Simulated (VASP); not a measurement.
# Si15PC16 (a cell with a defect) in VASP: single point with LDA

Aim: the single point of Si15PC16 (a cell with a defect) with LDA.

Everything below comes from runs of VASP 6.6.1. Logs are shortened: lines on timing, memory, paths and dates and some standing lists are left out, and cuts for length are marked.

## 1. The cell of the first run

The cell holds a defect, 32 atoms: a = 6.188 Å, b = 6.188 Å, c = 10.129 Å, α = 90.00°, β = 90.00°, γ = 120.00°.

## 2. Single point, LDA

Contents of INCAR:

```
SYSTEM = Si15PC16
PREC = Accurate ; ENCUT = 520
EDIFF = 1E-6 ; ISMEAR = -1
SIGMA = 0.01 ; LREAL = Auto
LASPH = .TRUE. ; NELM = 120
ALGO = Normal ; ISIF = 2
LWAVE = .FALSE. ; LCHARG = .TRUE.
LELF = .TRUE. ; LVHAR = .TRUE.
NBANDS = 86 ; NELECT = 128.0
GGA_COMPAT = .FALSE.
```

Contents of KPOINTS:

```
Automatic mesh
0
Gamma
  1 1 1
  0.25 0.25 0.25
```

Contents of POSCAR:

```
Si15PC16
1.0
    6.1882622162      0.0000000581      0.0000000000
   -3.0941311584      5.3591922554      0.0000000000
    0.0000000000      0.0000000000     10.1293014705
Si P C
15 1 16
Direct
    0.3346580967      0.1665124282      0.9382353626
    0.0022530281      0.0018601436      0.6898294431
   -0.0024070307     -0.0012193699      0.1875850152
    0.3347116069      0.6667847398      0.9381461993
    0.1708182917      0.8375192998      0.4353267455
    0.0022650134      0.4984954923      0.6898179184
   -0.0022424693      0.5023110084      0.1874147343
    0.8342559360      0.1662640691      0.9381555931
    0.6639015682      0.3303652125      0.4352943653
    0.5011075877     -0.0003935987      0.6890465407
    0.4987740398      0.0014505878      0.1856672439
    0.8345581337      0.6664162238      0.9382978543
    0.6636266904      0.8377707800      0.4352626696
    0.4990325909      0.4985129932      0.6898845675
    0.5013239846      0.5027161583      0.1875647304
    0.1664153216      0.3351671042      0.4374100589
    0.3354426253      0.1654063147      0.7503597533
    0.1650538022      0.3353340031      0.2556439667
    0.0039963762      0.0085395657      0.4994989054
    0.0009960110      0.0016639592      0.0014201724
    0.3355675745      0.6657039222      0.7504899038
    0.1655029971      0.8357184622      0.2498332503
    0.0039578850      0.4975464815      0.4993918956
    0.0009974376      0.4999737107      0.0012875852
    0.8350811704      0.1653460202      0.7504821975
    0.6643660563      0.3348413906      0.2498160293
    0.5001129524      0.0012551914      0.5013578766
    0.5004731854      0.0007213765      0.0002061248
    0.8354653277      0.6654788530      0.7480217458
    0.6643398887      0.8360902599      0.2500092548
    0.4931979915      0.4974442001      0.4994987738
    0.4994215154      0.5002715937      0.0014062065
```

Potentials or basis: VASP PAW LDA potentials, release 64 (Si, P, C).

Run with:

```
$ cat potpaw_LDA.64/Si/POTCAR potpaw_LDA.64/P/POTCAR potpaw_LDA.64/C/POTCAR > POTCAR
$ mpirun -np 1 vasp_std > vasp.out
```

OUTCAR:

```text
SYSTEM = Si15PC16
   PREC = Accurate
   ENCUT = 520
   EDIFF = 1E-6
   ISMEAR = -1
   LREAL = Auto
   LASPH = .TRUE.
   NELM = 120
   ISIF = 2
   NELECT = 128.0

 ion  position               nearest neighbor table
   1  0.335  0.167  0.938-  28 1.88  20 1.90  32 1.90  17 1.90  11 3.06  14 3.08   2 3.08  10 3.09
                             8 3.09   4 3.09  12 3.09  12 3.09   4 3.10   8 3.10  15 3.10   3 3.11
   2  0.002  0.002  0.690-  25 1.88  17 1.89  29 1.90  19 1.93   6 3.07  14 3.07   8 3.08   1 3.08
                            12 3.09  10 3.09  10 3.09  14 3.11   6 3.11   5 3.14
   3  0.998  0.999  0.188-  22 1.88  20 1.89  30 1.89  18 1.93  15 3.07   7 3.07  13 3.08   5 3.08
                             8 3.09  12 3.09  11 3.09  11 3.10   1 3.11   7 3.12  15 3.12
   4  0.335  0.667  0.938-  32 1.89  28 1.90  24 1.90  21 1.90  14 3.08   6 3.08  11 3.08  15 3.09
                            10 3.09   8 3.09   1 3.09  12 3.09  12 3.09   1 3.10   8 3.10   7 3.10
   5  0.171  0.838  0.435-  22 1.88  27 1.89  19 1.92  23 1.93  13 3.05   9 3.05  11 3.08   3 3.08
                             7 3.09  10 3.12   2 3.14   9 3.14  13 3.14
   6  0.002  0.498  0.690-  29 1.88  25 1.89  21 1.89  23 1.93   2 3.07  14 3.07   8 3.08   4 3.08
                            12 3.09  10 3.09  10 3.09  14 3.11   2 3.11
   7  0.998  0.502  0.187-  24 1.89  26 1.90  22 1.90  18 1.92   3 3.07  12 3.07  15 3.07   9 3.08
                             5 3.09  11 3.09  11 3.09   8 3.10   4 3.10  15 3.11   3 3.12
   8  0.834  0.166  0.938-  20 1.89  28 1.90  24 1.90  25 1.90   6 3.08   2 3.08  11 3.09   3 3.09
                            10 3.09   4 3.09   1 3.09  12 3.09  12 3.09   1 3.10   4 3.10   7 3.10
   9  0.664  0.330  0.435-  26 1.88  27 1.89  31 1.92  23 1.93  13 3.05   5 3.05  11 3.08   7 3.08
                            15 3.09  10 3.12  14 3.14   5 3.14  13 3.14
  10  0.501  1.000  0.689-  17 1.88  21 1.89  25 1.89  27 1.90   4 3.09   8 3.09   1 3.09  14 3.09
                             6 3.09   2 3.09   2 3.09   6 3.09  14 3.09  13 3.10   5 3.12   9 3.12
  11  0.499  0.001  0.186-  28 1.88  30 1.89  22 1.90  26 1.90   1 3.06   5 3.08  13 3.08   9 3.08
                             4 3.08   8 3.09   3 3.09   7 3.09  15 3.09  15 3.09   7 3.09   3 3.10
  12  0.835  0.666  0.938-  24 1.89  32 1.91  20 1.91  29 1.93   7 3.07   3 3.09  15 3.09  14 3.09
                             2 3.09   1 3.09   6 3.09   4 3.09   8 3.09   8 3.09   4 3.09   1 3.09
  13  0.664  0.838  0.435-  27 1.88  30 1.88  31 1.94  19 1.94   9 3.05   5 3.05  11 3.08   3 3.08
                            15 3.09  10 3.10   5 3.14   9 3.14
  14  0.499  0.499  0.690-  21 1.88  17 1.89  29 1.90  31 1.93   2 3.07   6 3.07   1 3.08   4 3.08
                            12 3.09  10 3.09  10 3.09   6 3.11   2 3.11   9 3.14
  15  0.501  0.503  0.188-  26 1.88  32 1.89  30 1.90  18 1.93   3 3.07   7 3.07   9 3.09  13 3.09
                             4 3.09  12 3.09  11 3.09  11 3.09   1 3.10   7 3.11   3 3.12
  16  0.166  0.335  0.437-  18 1.84  23 1.85  19 1.86  31 1.86
  17  0.335  0.165  0.750-  10 1.88  14 1.89   2 1.89   1 1.90
  18  0.165  0.335  0.256-  16 1.84   7 1.92  15 1.93   3 1.93
  19  0.004  0.009  0.499-  16 1.86   5 1.92   2 1.93  13 1.94
  20  0.001  0.002  0.001-   3 1.89   8 1.89   1 1.90  12 1.91
  21  0.336  0.666  0.750-  14 1.88   6 1.89  10 1.89   4 1.90
[... 9 lines left out ...]
  31  0.493  0.497  0.499-  16 1.86   9 1.92  14 1.93  13 1.94
  32  0.499  0.500  0.001-  15 1.89   4 1.89   1 1.90  12 1.91

  LATTYP: Found a hexagonal cell.
 ALAT       =     6.1882622162
 C/A-ratio  =     1.6368571849

  Lattice vectors:

 A1 = (   6.1882622162,   0.0000000581,   0.0000000000)
 A2 = (  -3.0941311584,   5.3591922554,   0.0000000000)
 A3 = (   0.0000000000,   0.0000000000,  10.1293014705)

Analysis of symmetry for initial positions (statically):
=====================================================================
 Subroutine PRICEL returns:
 Original cell was already a primitive cell.

 Routine SETGRP: Setting up the symmetry group for a
 hexagonal supercell.

 Subroutine GETGRP returns: Found  1 space group operations
 (whereof  1 operations were pure point group operations)
 out of a pool of 24 trial point group operations.

The static configuration has the point symmetry C_1 .

Analysis of symmetry for dynamics (positions and initial velocities):
=====================================================================
 Subroutine PRICEL returns:
 Original cell was already a primitive cell.

 Routine SETGRP: Setting up the symmetry group for a
 hexagonal supercell.

 Subroutine GETGRP returns: Found  1 space group operations
 (whereof  1 operations were pure point group operations)
 out of a pool of 24 trial point group operations.

The dynamic configuration has the point symmetry C_1 .

 Subroutine INISYM returns: Found  1 space group operations
 (whereof  1 operations are pure point group operations),
 and found     1 'primitive' translations

[... 95 lines left out ...]
    -0.000000002  0.186595283  0.000000000     0.000000000  1.000000000  0.000000000
     0.000000000  0.000000000  0.098723491     0.000000000  0.000000000  1.000000000

  Length of vectors
     0.186595283  0.186595283  0.098723491

  Shift w.r.t. Gamma in fractional coordinates (k-lattice)
     0.250000000  0.250000000  0.250000000

 Subroutine IBZKPT returns following result:
 ===========================================

 Found      6 irreducible k-points:

 Following reciprocal coordinates:
            Coordinates               Weight
  0.250000  0.250000  0.250000      2.000000
 -0.250000  0.500000  0.250000      2.000000
  0.500000  0.250000  0.250000      2.000000
 -0.250000 -0.250000  0.250000      2.000000
  0.250000  0.500000  0.250000      2.000000
  0.500000 -0.250000  0.250000      2.000000
   k-points           NKPTS =      6   k-points in BZ     NKDIM =      6   number of bands    NBANDS=     86
   number of dos      NEDOS =    301   number of ions     NIONS =     32
   total plane-waves  NPLWV = 184320
   dimension x,y,z NGX =    48 NGY =   48 NGZ =   80
   dimension x,y,z NGXF=    96 NGYF=   96 NGZF=  160
   ions per type =              15   1  16
   NGX,Y,Z   is equivalent  to a cutoff of  12.90, 12.90, 13.13 a.u.
   NGXF,Y,Z  is equivalent  to a cutoff of  25.79, 25.79, 26.26 a.u.
 SYSTEM =  Si15PC16
   PREC   = accura    normal or accurate (medium, high low for compatibility)
   ISTART =      0    job   : 0-new  1-cont  2-samecut
   ICHARG =      2    charge: 1-file 2-atom 10-const
   ISPIN  =      1    spin polarized calculation?
   LNONCOLLINEAR =      F non collinear calculations
   LSORBIT =      F    spin-orbit coupling
   LASPH  =      T    aspherical Exc in radial PAW
   ENCUT  =  520.0 eV  38.22 Ry    6.18 a.u.  11.51 11.51 18.83*2*pi/ulx,y,z
   NELM   =    120;   NELMIN=  2; NELMDL= -5     # of ELM steps
   EDIFF  = 0.1E-05   stopping-criterion for ELM
   LREAL  =      T    real-space projection
   EDIFFG = 0.1E-04   stopping-criterion for IOM
   NSW    =      0    number of steps for IOM
   IBRION =     -1    ionic relax: 0-MD 1-quasi-New 2-CG
   NFREE  =      0    steps in history (QN), initial steepest desc. (CG)
   ISIF   =      2    stress and relaxation
   ISYM   =      2    0-nonsym 1-usesym 2-fastsym
   POTIM  = 0.5000    time-step for ionic-motion
   TEBEG  =    0.0;   TEEND  =   0.0 temperature during run
   PSTRESS=    0.0 pullay stress
   NELECT =     128.0000    total number of electrons
   NUPDOWN=      -1.0000    fix difference up-down
   EMIN   =  10.00;   EMAX   =-10.00  energy-range for DOS
   EFERMI =   0.00;   METHOD = LEGACY
   ISMEAR =    -1;   SIGMA  =   0.01  broadening in eV -4-tet -1-fermi 0-gaus
   EFERMI_NEDOS =   21; number of points for ismear=-14 and -15
   IALGO  =     38    algorithm
   IMIX   =      4    mixing-type and parameters
     AMIX     =   0.40;   BMIX     =  1.00
     AMIX_MAG =   1.60;   BMIX_MAG =  1.00
  volume/ion in A,a.u.               =      10.50        70.84
  Fermi-wavevector in a.u.,A,eV,Ry     =   1.186849  2.242820 19.165325  1.408612
  Thomas-Fermi vector in A             =   2.323013
   LORBIT       =      0    0 simple, 1 ext, 2 COOP (PROOUT), +10 PAW based schemes
   GGA     = CA    functional components
   LHFCALC =     F    Hartree Fock is set to
   AEXX    =    0.0000 exact exchange contribution
   IVDW    =     0    specifies the selected vdW correction
   LEPSILON=     F    determine dielectric tensor
   LRPA    =     F    only Hartree local field effects (RPA)
 non-spin polarized calculation
  energy-cutoff  :      520.00
  volume of cell :      335.93
 maximum number of plane-waves:      9026
 NGX is ok and might be reduce to    48
   NGX = 23   NGY = 23   NGZ = 37

 number of electron     128.0000002 magnetization

 Free energy of the ion-electron system (eV)
  ---------------------------------------------------
  ext. energy  EPLUGINS =         0.00000000
  ---------------------------------------------------
  free energy    TOTEN  =      -280.40358858 eV

  energy without entropy =     -280.40358858  energy(sigma->0) =     -280.40358858

 E-fermi :   7.5308     XC(G=0): -11.4847

 val. band max:        7.2765631241   @ k =  -0.2500  -0.2500   0.2500
 cond. band min:      11.2230569424   @ k =  -0.2500   0.5000   0.2500
 fundamental gap:      3.9464938183
 Fermi energy:         7.5307918053

 k-point     1 :       0.2500    0.2500    0.2500
  band No.  band energies     occupation
      1      -7.2844      2.00000
      2      -6.1161      2.00000
      3      -5.7596      2.00000
      4      -5.4756      2.00000
      5      -5.0106      2.00000
      6      -4.8639      2.00000
[... 463 lines left out ...]
     75      13.2319      0.00000
     76      13.3596      0.00000
 [bands above 76 left out]

------------------------ aborting loop because EDIFF is reached ----------------------------------------

  FORCE on cell =-STRESS in cart. coord.  units (eV):
  Direction    XX          YY          ZZ          XY          YZ          ZX
  --------------------------------------------------------------------------------------
  -------------------------------------------------------------------------------------
  Total      -35.5622417    -36.7784037    -23.9299429     -1.0955530     -0.0103075     -0.0368612
  in kB     -169.6102784   -175.4106321   -114.1312833     -5.2251219     -0.0491606     -0.1758056
  external PRESSURE =    -153.0507313 kB  Pullay stress =       0.0000000 kB

 VOLUME and BASIS-vectors are now :
 -----------------------------------------------------------------------------
  energy-cutoff  :      520.00
  volume of cell :      335.93
      direct lattice vectors                 reciprocal lattice vectors
     6.188262216  0.000000058  0.000000000     0.161596254  0.093297643  0.000000000
    -3.094131158  5.359192255  0.000000000    -0.000000002  0.186595283  0.000000000
     0.000000000  0.000000000 10.129301470     0.000000000  0.000000000  0.098723491

 POSITION                                       TOTAL-FORCE (eV/Angst)
 -----------------------------------------------------------------------------------
      1.55574      0.89237      9.50367        -0.101421      0.054322     -0.012069
      0.00819      0.00997      6.98749         0.102177     -0.047533     -0.010130
      3.08301      5.35266      1.90011        -0.073069      0.055487     -0.020823
      0.00816      3.57343      9.50277        -0.108334      0.066602      0.010743
     -1.53433      4.48843      4.40956         0.107576     -0.026471     -0.017740
     -1.52839      2.67153      6.98737         0.105000     -0.046388     -0.003586
[... 24 lines left out ...]
      1.51288      2.66590      5.05957        -0.134588      0.030998     -0.031159
      1.54265      2.68105      0.01424         0.091590     -0.068167      0.003122
 -----------------------------------------------------------------------------------
    total drift:                               -0.016589     -0.022279     -0.027614

  FREE ENERGIE OF THE ION-ELECTRON SYSTEM (eV)
  ---------------------------------------------------
  free  energy   TOTEN  =      -280.4035885840 eV

  energy  without entropy=     -280.4035885840  energy(sigma->0) =     -280.40358858
```

Wall time 6.7 min (1 thread of Intel Xeon 8481C, shared host); peak memory 0.39 GiB.

What came out:

- Free energy: -280.4036 eV
- Largest force: 0.196 eV/Å

Forces in eV/Å, atoms in the order of the input:
```
Si  -0.101  0.054 -0.012
Si   0.102 -0.048 -0.010
Si  -0.073  0.055 -0.021
Si  -0.108  0.067  0.011
Si   0.108 -0.026 -0.018
Si   0.105 -0.046 -0.004
Si  -0.072  0.057  0.014
Si  -0.103  0.061  0.009
Si   0.064 -0.072 -0.014
Si   0.094 -0.043 -0.019
Si  -0.065  0.053 -0.009
Si  -0.102  0.068  0.010
Si   0.101 -0.066  0.027
Si   0.099 -0.050 -0.025
Si  -0.063  0.064 -0.020
P    0.073 -0.053 -0.001
C   -0.163  0.094  0.036
C    0.101 -0.060  0.086
C   -0.092  0.076 -0.038
C    0.079 -0.064  0.001
C   -0.173  0.088 -0.014
C    0.149 -0.081  0.027
C   -0.002 -0.010  0.000
C    0.083 -0.054  0.020
C   -0.158  0.097 -0.010
C    0.171 -0.088  0.027
C   -0.069  0.022 -0.020
C    0.082 -0.069  0.019
C   -0.171  0.094  0.000
C    0.149 -0.082 -0.024
C   -0.135  0.031 -0.031
C    0.092 -0.068  0.003
```

Levels at points of the mesh, in eV from the Fermi level:
| k point | band 60 | band 61 | band 62 | band 63 | band 64 | band 65 | band 66 | band 67 | band 68 | band 69 |
| --- | --- | --- | --- | --- | --- | --- | --- | --- | --- | --- |
| (0.25, 0.25, 0.25) | -1.10 | -0.84 | -0.78 | -0.58 | -0.26 | 3.71 | 3.86 | 4.06 | 4.21 | 4.48 |

Caveat: the k points lie up to 0.59 Å⁻¹ apart; the cell carries a net charge on a neutralising background, which shifts energy and pressure; the cell is charged against a uniform background, so pressure and absolute levels hang on convention.
